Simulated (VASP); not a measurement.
# Li16Cl15 (a cell with a defect) in VASP: a series of runs, part 2 of 2

VASP 6.6.1.

## (3) Single point, PBE, collinear spin, twin_end start

INCAR reads:

```
SYSTEM = Li16Cl15
PREC = Accurate
ENCUT = 520
EDIFF = 1E-7
ISMEAR = -1
SIGMA = 0.01
LREAL = Auto
LASPH = .True.
NELM = 150
ALGO = Normal
ISIF = 2
LWAVE = .False.
LCHARG = .True.
ISPIN = 2
MAGMOM = 0 0 0 0 0 0.02 0.02 0 0 0.02 0 0.02 0 0 0.02 0.02 0 0.01 0 0.01 0.01 0.01 0.01 0.01 0 0.01 0.01 0.01 0.01 0.01 0.01
LORBIT = 11
NUPDOWN = 1.0
GGA = PE
LELF = .True.
LVHAR = .True.
NBANDS = 102
```

KPOINTS reads:

```
regular mesh
0
Gamma
  1 1 1
  0 0 0
```

POSCAR reads:

```
Li16Cl15
1.0
   -5.1489284000      5.1489284000      5.1489284000
    5.1489284000     -5.1489284000      5.1489284000
    5.1489284000      5.1489284000     -5.1489284000
Li Cl
16 15
Direct
    0.0006555705     -0.0005556506     -0.0007590401
    0.0000028728      0.2492842499      0.7488663207
    0.0004872630      0.4990824943      0.4996983616
   -0.0002414791      0.7492165938      0.2488632531
    0.2496603220     -0.0007171352      0.7490058859
    0.2432386816      0.2429852695      0.4997456886
    0.2434841842      0.4994660990      0.2430994934
    0.2508789088      0.7499418459      0.0005160493
    0.5003371063     -0.0004459262      0.5000279614
    0.4996945643      0.2430421315      0.2430000549
    0.5007355249      0.4994745699     -0.0002519592
    0.5000026699      0.7561905433      0.7556291227
    0.7493501526     -0.0010130339      0.2488769628
    0.7502688405      0.2498458852      0.0001560737
    0.7569481788      0.4991420924      0.7560483250
    0.7565989552      0.7558822766      0.4999626271
   -0.0001954340     -0.0007342806      0.4990452534
    0.0039092066      0.2511028873      0.2511059544
    0.0003450934      0.4994307137     -0.0006766101
   -0.0035258793      0.7473662853      0.7474350249
    0.2523971271      0.0035597052      0.2516628492
    0.2522453911      0.2514817888      0.0032061967
    0.2522789954      0.4993942192      0.7472498010
    0.2519735972      0.7474436949      0.4992509215
    0.5001665513     -0.0006299015     -0.0005719844
    0.5001926118      0.2513065193      0.7474296000
    0.5002157561      0.7472709326      0.2514723535
    0.7481979029     -0.0046844256      0.7474296756
    0.7481408139      0.2513884879      0.4994307724
    0.7482861131      0.4994303414      0.2515096459
    0.7481553549      0.7471513257     -0.0049922766
```

Potentials or basis: VASP PAW PBE potentials, release 64 (Li_sv, Cl).

The run is started by

```
> cat potpaw_PBE.64/Li_sv/POTCAR potpaw_PBE.64/Cl/POTCAR > POTCAR
> mpirun -np 1 vasp_gam > vasp.out
```

OUTCAR:

```text
SYSTEM = Li16Cl15
   PREC = Accurate
   ENCUT = 520
   EDIFF = 1E-7
   ISMEAR = -1
   LREAL = Auto
   LASPH = .True.
   NELM = 150
   ISIF = 2
   ISPIN = 2
   LORBIT = 11
   NUPDOWN = 1.0
   GGA = PE

 ion  position               nearest neighbor table
   1  0.001  0.999  0.999-  22 2.57  20 2.57  21 2.57  28 2.58  18 2.58  31 2.58
   2  0.000  0.249  0.749-  17 2.57  19 2.58  29 2.59  23 2.60  28 2.60  22 2.60
   3  0.000  0.499  0.500-  23 2.57  29 2.57  18 2.57  20 2.57  24 2.58  30 2.58
   4  1.000  0.749  0.249-  19 2.57  17 2.58  31 2.59  30 2.59  21 2.60  24 2.60
   5  0.250  0.999  0.749-  17 2.57  25 2.58  20 2.59  22 2.59  24 2.59  26 2.60
   6  0.243  0.243  0.500-  17 2.50  23 2.55  18 2.56  26 2.56  21 2.56
   7  0.243  0.499  0.243-  19 2.51  24 2.55  18 2.56  27 2.56  22 2.56
   8  0.251  0.750  0.001-  25 2.57  19 2.57  27 2.59  21 2.59  20 2.60  23 2.60
   9  0.500  1.000  0.500-  26 2.57  28 2.57  24 2.57  29 2.58  21 2.58  27 2.58
[... 501 lines left out ...]
      5.11805      5.12839      2.57600         0.056120      0.053944     -0.001619
 -----------------------------------------------------------------------------------
    total drift:                               -0.000782     -0.002689      0.002368

  FREE ENERGIE OF THE ION-ELECTRON SYSTEM (eV)
  ---------------------------------------------------
  free  energy   TOTEN  =      -111.7003307869 eV

  energy  without entropy=     -111.7003307869  energy(sigma->0) =     -111.70033079

 total charge

# of ion       s       p       d       tot
------------------------------------------
    1        2.005   0.032   0.000   2.038
    2        2.006   0.031   0.000   2.037
    3        2.005   0.032   0.000   2.038
    4        2.006   0.031   0.000   2.037
    5        2.006   0.031   0.000   2.037
    6        2.007   0.034   0.000   2.041
[... 23 lines left out ...]
   30        1.590   3.588   0.000   5.178
   31        1.590   3.588   0.000   5.178
--------------------------------------------------
tot         55.949  54.368   0.000 110.316

 magnetization (x)

# of ion       s       p       d       tot
------------------------------------------
    1        0.000  -0.000   0.000   0.000
    2        0.002   0.000   0.000   0.002
    3        0.000  -0.000   0.000   0.000
    4        0.002   0.000   0.000   0.002
    5        0.002   0.000   0.000   0.002
    6        0.003   0.004   0.000   0.007
[... 23 lines left out ...]
   30        0.003   0.002   0.000   0.005
   31        0.003   0.002   0.000   0.005
--------------------------------------------------
tot          0.067   0.048   0.000   0.115
```

stdout:

```text
POSCAR found type information on POSCAR LiCl
 POSCAR found :  2 types and      31 ions
 scaLAPACK will be used
 LDA part: xc-table for (Slater+PW92), standard interpolation
 POSCAR, INCAR and KPOINTS ok, starting setup
 FFT: planning ... GRIDC
 FFT: planning ... GRID_SOFT
 FFT: planning ... GRID
 WAVECAR not read
 entering main loop
```

Run time: 2.6 min. Hardware: 1 thread of AMD EPYC 9R45 (Zen 5), shared host; peak memory 0.88 GiB.

What came out:

| Item | Value |
| --- | --- |
| Free energy | -111.7003 eV |
| Largest force | 0.115 eV/Å |
| Net moment | 1.00 μB per cell |
| Valence electrons inside the program's atomic spheres | Li 2.04; Cl 5.18 |

Forces on the atoms (eV/Å):
```
Li   0.002 -0.001 -0.003
Li   0.001  0.002 -0.001
Li   0.002 -0.003  0.001
Li   0.001  0.002  0.000
Li   0.001  0.003  0.000
Li  -0.005  0.001  0.115
Li  -0.003  0.112  0.001
Li  -0.004 -0.005  0.000
Li  -0.002 -0.001  0.001
Li   0.111  0.002  0.002
Li   0.000 -0.003 -0.001
Li  -0.113  0.003 -0.001
Li  -0.001  0.003  0.002
Li  -0.003 -0.003  0.000
Li   0.002 -0.115  0.001
Li  -0.003 -0.001 -0.110
Cl   0.001  0.004 -0.001
Cl   0.003 -0.051 -0.050
Cl   0.002  0.001 -0.003
Cl   0.004  0.051  0.052
Cl  -0.053 -0.004 -0.053
Cl  -0.053 -0.052 -0.004
Cl   0.054  0.001 -0.054
Cl   0.051 -0.050  0.000
Cl   0.001  0.000 -0.001
Cl   0.001  0.053 -0.053
Cl   0.001 -0.055  0.054
Cl   0.054 -0.001  0.054
Cl  -0.053  0.053  0.000
Cl  -0.053 -0.001  0.052
Cl   0.056  0.054 -0.002
```

Caveat: the total moment is fixed, so each spin has its own Fermi level.
